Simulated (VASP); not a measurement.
# AgSbSeS (P4/mmm) in VASP: further runs

The runs below take AgSbSeS through single point, with r2SCAN.

Program: VASP 6.6.1. These are calculated values, not measurements. Logs are shortened: lines on timing, memory, paths and dates and some standing lists are left out, and cuts for length are marked.

### Step 1. The cell of the first run

It takes space group P4/mmm (No. 123, tetragonal). Conventional cell: a = 3.900 Å, b = 3.900 Å, c = 5.704 Å, α = 90.00°, β = 90.00°, γ = 90.00°. Within 3.6 Å of Ag (site symmetry 4/mmm) lie 4 Se at 2.76 Å and 2 S at 2.85 Å. Sb (site symmetry 4/mmm) has 4 S at 2.76 Å and 2 Se at 2.85 Å within 3.6 Å. Within 3.6 Å of Se (site symmetry 4/mmm) lie 4 Ag at 2.76 Å and 2 Sb at 2.85 Å. S (site symmetry 4/mmm) has 4 Sb at 2.76 Å and 2 Ag at 2.85 Å within 3.6 Å.

### Step 2. Single point, r2SCAN

Input file POSCAR:

```
AgSbSeS
1.0
    3.8999375583      0.0000000000      0.0000000000
    0.0000000000      3.8999375583      0.0000000000
    0.0000000000      0.0000000000      5.7037635424
Ag Sb Se S
1 1 1 1
Direct
    0.0000000000      0.0000000000      0.0000000000
    0.5000000000      0.5000000000      0.5000000000
    0.5000000000      0.5000000000      0.0000000000
    0.0000000000      0.0000000000      0.5000000000
```

Input file INCAR.step1:

```
ALGO = Normal ; EDIFF = 1E-4
ENCUT = 520 ; GGA = PE
ISMEAR = -1 ; LASPH = True
LCHARG = False ; LREAL = False
LWAVE = True ; NBANDS = 22
NELM = 100 ; PREC = Accurate
SIGMA = 0.1
```

Input file INCAR.step2:

```
ALGO = Normal ; EDIFF = 1E-6
ENCUT = 520 ; ISIF = 2
ISMEAR = -1 ; ISTART = 1
LASPH = True ; LCHARG = True
LELF = True ; LMIXTAU = True
LREAL = False ; LVHAR = True
LWAVE = False ; METAGGA = R2SCAN
NBANDS = 22 ; NELM = 100
PREC = Accurate ; SIGMA = 0.1
```

Input file KPOINTS:

```
k-points
0
Gamma
  6 6 4
```

Potentials or basis: VASP PAW PBE potentials, release 64 (Ag, Sb, Se, S).

Launch:

```console
$ cat potpaw_PBE.64/Ag/POTCAR potpaw_PBE.64/Sb/POTCAR potpaw_PBE.64/Se/POTCAR potpaw_PBE.64/S/POTCAR > POTCAR
$ cp INCAR.step1 INCAR
$ mpirun -np 1 vasp_std > vasp.out
$ cp INCAR.step2 INCAR
$ mpirun -np 1 vasp_std > vasp.out
```

OUTCAR:

```text
EDIFF = 1E-6
   ENCUT = 520
   ISIF = 2
   ISMEAR = -1
   ISTART = 1
   LASPH = True
   LREAL = False
   METAGGA = R2SCAN
   NELM = 100
   PREC = Accurate

 ion  position               nearest neighbor table
   1  0.000  0.000  0.000-   3 2.76   3 2.76   3 2.76   3 2.76   4 2.85   4 2.85
   2  0.500  0.500  0.500-   4 2.76   4 2.76   4 2.76   4 2.76   3 2.85   3 2.85
   3  0.500  0.500  0.000-   1 2.76   1 2.76   1 2.76   1 2.76   2 2.85   2 2.85
   4  0.000  0.000  0.500-   2 2.76   2 2.76   2 2.76   2 2.76   1 2.85   1 2.85

  LATTYP: Found a simple tetragonal cell.
 ALAT       =     3.8999375583
 C/A-ratio  =     1.4625268885

  Lattice vectors:

 A1 = (   3.8999375583,   0.0000000000,   0.0000000000)
 A2 = (   0.0000000000,   3.8999375583,   0.0000000000)
 A3 = (   0.0000000000,   0.0000000000,   5.7037635424)

Analysis of symmetry for initial positions (statically):
=====================================================================
 Subroutine PRICEL returns:
 Original cell was already a primitive cell.

 Routine SETGRP: Setting up the symmetry group for a
 simple tetragonal supercell.

 Subroutine GETGRP returns: Found 16 space group operations
 (whereof 16 operations were pure point group operations)
 out of a pool of 16 trial point group operations.

The static configuration has the point symmetry D_4h.

Analysis of symmetry for dynamics (positions and initial velocities):
=====================================================================
 Subroutine PRICEL returns:
 Original cell was already a primitive cell.

 Routine SETGRP: Setting up the symmetry group for a
 simple tetragonal supercell.

 Subroutine GETGRP returns: Found 16 space group operations
 (whereof 16 operations were pure point group operations)
 out of a pool of 16 trial point group operations.

The dynamic configuration has the point symmetry D_4h.

 Subroutine INISYM returns: Found 16 space group operations
 (whereof 16 operations are pure point group operations),
 and found     1 'primitive' translations

----------------------------------------------------------------------------------------

                                     Primitive cell

  volume of cell :      86.7515

  direct lattice vectors                    reciprocal lattice vectors
     3.899937558  0.000000000  0.000000000     0.256414362  0.000000000  0.000000000
     0.000000000  3.899937558  0.000000000     0.000000000  0.256414362  0.000000000
[... 82 lines left out ...]
   ICHARG =      0    charge: 1-file 2-atom 10-const
   ISPIN  =      1    spin polarized calculation?
   LNONCOLLINEAR =      F non collinear calculations
   LSORBIT =      F    spin-orbit coupling
   LASPH  =      T    aspherical Exc in radial PAW
   ENCUT  =  520.0 eV  38.22 Ry    6.18 a.u.   7.25  7.25 10.61*2*pi/ulx,y,z
   NELM   =    100;   NELMIN=  2; NELMDL=  0     # of ELM steps
   EDIFF  = 0.1E-05   stopping-criterion for ELM
   LREAL  =      F    real-space projection
   EDIFFG = 0.1E-04   stopping-criterion for IOM
   NSW    =      0    number of steps for IOM
   IBRION =     -1    ionic relax: 0-MD 1-quasi-New 2-CG
   NFREE  =      0    steps in history (QN), initial steepest desc. (CG)
   ISIF   =      2    stress and relaxation
   ISYM   =      2    0-nonsym 1-usesym 2-fastsym
   POTIM  = 0.5000    time-step for ionic-motion
   TEBEG  =    0.0;   TEEND  =   0.0 temperature during run
   PSTRESS=    0.0 pullay stress
   NELECT =      28.0000    total number of electrons
   NUPDOWN=      -1.0000    fix difference up-down
   EMIN   =  10.00;   EMAX   =-10.00  energy-range for DOS
   EFERMI =   0.00;   METHOD = LEGACY
   ISMEAR =    -1;   SIGMA  =   0.10  broadening in eV -4-tet -1-fermi 0-gaus
   EFERMI_NEDOS =   21; number of points for ismear=-14 and -15
   IALGO  =     38    algorithm
   IMIX   =      4    mixing-type and parameters
     AMIX     =   0.40;   BMIX     =  1.00
     AMIX_MAG =   1.60;   BMIX_MAG =  1.00
  volume/ion in A,a.u.               =      21.69       146.36
  Fermi-wavevector in a.u.,A,eV,Ry     =   1.122971  2.122108 17.157818  1.261064
  Thomas-Fermi vector in A             =   2.259634
   LORBIT       =      0    0 simple, 1 ext, 2 COOP (PROOUT), +10 PAW based schemes
   METAGGA = R2SCAN    functional components
   LHFCALC =     F    Hartree Fock is set to
   AEXX    =    0.0000 exact exchange contribution
   IVDW    =     0    specifies the selected vdW correction
   LEPSILON=     F    determine dielectric tensor
   LRPA    =     F    only Hartree local field effects (RPA)
 non-spin polarized calculation
  energy-cutoff  :      520.00
  volume of cell :       86.75
 maximum number of plane-waves:      2360
 NGX is ok and might be reduce to    30
   NGX = 15   NGY = 15   NGZ = 21

 number of electron      28.0000004 magnetization

 Free energy of the ion-electron system (eV)
  ---------------------------------------------------
  ext. energy  EPLUGINS =         0.00000000
  ---------------------------------------------------
  free energy    TOTEN  =       -69.91366946 eV

  energy without entropy =      -69.87453185  energy(sigma->0) =      -69.89410065

 E-fermi :   6.4465     XC(G=0): -10.8651

 val. band max:        6.4317648039   @ k =   0.3333   0.0000   0.2500
 cond. band min:       6.5471911546   @ k =   0.3333   0.0000   0.5000
 fundamental gap:      0.1154263507
 Fermi energy:         6.4464946203

 k-point     1 :       0.0000    0.0000    0.0000
  band No.  band energies     occupation
      1      -9.0097      2.00000
      2      -6.9811      2.00000
      3      -0.7788      2.00000
      4       0.1024      2.00000
      5       1.7836      2.00000
      6       1.7836      2.00000
[... 589 lines left out ...]
     21      14.6561      0.00000
     22      16.2201      0.00000

 [... further k-points ...]
[... 5 lines left out ...]
  --------------------------------------------------------------------------------------
  -------------------------------------------------------------------------------------
  Total        0.6158228      0.6158228      1.3167495      0.0000000      0.0000000      0.0000000
  in kB       11.3733798     11.3733798     24.3185084      0.0000000      0.0000000      0.0000000
  external PRESSURE =      15.6884227 kB  Pullay stress =       0.0000000 kB

 VOLUME and BASIS-vectors are now :
 -----------------------------------------------------------------------------
  energy-cutoff  :      520.00
  volume of cell :       86.75
      direct lattice vectors                 reciprocal lattice vectors
     3.899937558  0.000000000  0.000000000     0.256414362  0.000000000  0.000000000
     0.000000000  3.899937558  0.000000000     0.000000000  0.256414362  0.000000000
     0.000000000  0.000000000  5.703763542     0.000000000  0.000000000  0.175322836

 POSITION                                       TOTAL-FORCE (eV/Angst)
 -----------------------------------------------------------------------------------
      0.00000      0.00000      0.00000         0.000000      0.000000      0.000000
      1.94997      1.94997      2.85188         0.000000      0.000000      0.000000
      1.94997      1.94997      0.00000         0.000000      0.000000      0.000000
      0.00000      0.00000      2.85188         0.000000      0.000000      0.000000
 -----------------------------------------------------------------------------------
    total drift:                                0.000000      0.000000      0.000000

  FREE ENERGIE OF THE ION-ELECTRON SYSTEM (eV)
  ---------------------------------------------------
  free  energy   TOTEN  =       -69.9136694606 eV

  energy  without entropy=      -69.8745318452  energy(sigma->0) =      -69.89410065
```

OUTCAR.step1:

```text
EDIFF = 1E-4
   ENCUT = 520
   GGA = PE
   ISMEAR = -1
   LASPH = True
   LREAL = False
[... 828 lines left out ...]
      1.94997      1.94997      2.85188         0.000000      0.000000      0.000000
      1.94997      1.94997      0.00000         0.000000      0.000000      0.000000
      0.00000      0.00000      2.85188         0.000000      0.000000      0.000000
 -----------------------------------------------------------------------------------
    total drift:                                0.000000      0.000000      0.000000

  FREE ENERGIE OF THE ION-ELECTRON SYSTEM (eV)
  ---------------------------------------------------
  free  energy   TOTEN  =       -14.8725938687 eV

  energy  without entropy=      -14.8324038259  energy(sigma->0) =      -14.85249885
```

Wall time 1.9 min (1 thread of Intel Xeon Platinum 8488C (Sapphire Rapids), shared host); peak memory 0.24 GiB.

Results:

```yaml
Free_energy: -69.9137 eV
Pressure: 1.6 GPa
Band_gap_on_the_k_mesh: zero (bands 14 and 15 overlap by 0.31 eV)
```

Stress tensor (GPa, compression positive):
```
1.14 0.00 0.00
0.00 1.14 0.00
0.00 0.00 2.43
```

Caveat: semilocal functionals underestimate gaps, and a narrow one can read as zero; the PAW data sets were made with another functional, which shifts forces and pressure a little; spin-orbit coupling is left out, which moves the levels of the heavy elements.

### Step 3. Single point, r2SCAN

This run uses another cell than the first one, of 22.59 Å³/atom.

Input file POSCAR:

```
AgSbSeS
1.0
    3.9533680000      0.0000000000      0.0000000000
    0.0000000000      3.9533680000      0.0000000000
    0.0000000000      0.0000000000      5.7819070000
Ag Sb Se S
1 1 1 1
Direct
    0.0000000000      0.0000000000      0.0000000000
    0.5000000000      0.5000000000      0.5000000000
    0.5000000000      0.5000000000      0.0000000000
    0.0000000000      0.0000000000      0.5000000000
```

Input file INCAR.step1:

```
PREC = Accurate
ENCUT = 520
ISMEAR = -1
SIGMA = 0.1
LREAL = False
LASPH = True
NELM = 60
NBANDS = 22
GGA = PE
ALGO = Normal
EDIFF = 1E-4
LWAVE = True
LCHARG = False
```

Input file INCAR.step2:

```
PREC = Accurate
ENCUT = 520
EDIFF = 1E-7
ISMEAR = -1
SIGMA = 0.1
LREAL = False
LASPH = True
NELM = 60
ALGO = Normal
ISIF = 2
LWAVE = False
LCHARG = False
METAGGA = R2SCAN
LMIXTAU = True
NBANDS = 22
ISTART = 1
```

Input file KPOINTS:

```
Automatic mesh
0
Gamma
  6 6 4
```

Potentials or basis: VASP PAW PBE potentials, release 64 (Ag, Sb, Se, S).

Launch:

```console
$ cat potpaw_PBE.64/Ag/POTCAR potpaw_PBE.64/Sb/POTCAR potpaw_PBE.64/Se/POTCAR potpaw_PBE.64/S/POTCAR > POTCAR
$ cp INCAR.step1 INCAR
$ mpirun -np 1 vasp_std > vasp.out
$ cp INCAR.step2 INCAR
$ mpirun -np 1 vasp_std > vasp.out
```

It took 2 min on 1 thread of Intel Xeon Platinum 8488C (Sapphire Rapids), shared host; peak memory 0.26 GiB.

Results (log left out):

```
Free energy            : -69.9141 eV
Pressure               : -1.5 GPa
Band gap on the k mesh : zero (bands 14 and 15 overlap by 0.31 eV)
```

Stress tensor (GPa, compression positive):
```
-1.98  0.00  0.00
 0.00 -1.98  0.00
 0.00  0.00 -0.43
```

Levels at points of the mesh, in eV from the Fermi level:
| k point | band 10 | band 11 | band 12 | band 13 | band 14 | band 15 | band 16 | band 17 | band 18 | band 19 |
| --- | --- | --- | --- | --- | --- | --- | --- | --- | --- | --- |
| (0.00, 0.00, 0.00) | -3.49 | -3.33 | -1.98 | -1.48 | -1.48 | 1.66 | 3.73 | 4.40 | 4.40 | 5.10 |
| (0.50, 0.00, 0.00) | -2.92 | -2.90 | -2.52 | -0.96 | -0.36 | -0.10 | 1.36 | 4.49 | 5.39 | 5.94 |
| (0.50, 0.50, 0.00) | -3.27 | -3.13 | -3.13 | -3.02 | -2.95 | 1.44 | 4.46 | 4.46 | 5.33 | 5.50 |
| (0.00, 0.00, 0.50) | -3.17 | -2.08 | -1.72 | -1.72 | -1.55 | 0.64 | 3.79 | 3.80 | 4.08 | 4.08 |
| (0.50, 0.00, 0.50) | -2.53 | -2.25 | -0.48 | -0.33 | -0.14 | -0.08 | 0.59 | 0.72 | 4.78 | 4.96 |
| (0.50, 0.50, 0.50) | -3.43 | -3.27 | -3.09 | -2.12 | -0.92 | 0.50 | 3.56 | 4.98 | 4.98 | 6.13 |

Caveat: semilocal functionals underestimate gaps, and a narrow one can read as zero; the PAW data sets were made with another functional, which shifts forces and pressure a little; spin-orbit coupling is left out, which moves the levels of the heavy elements.

[end of part 1 of 2]

The gap in the log of VASP goes by the Fermi energy; the results here count the filled bands.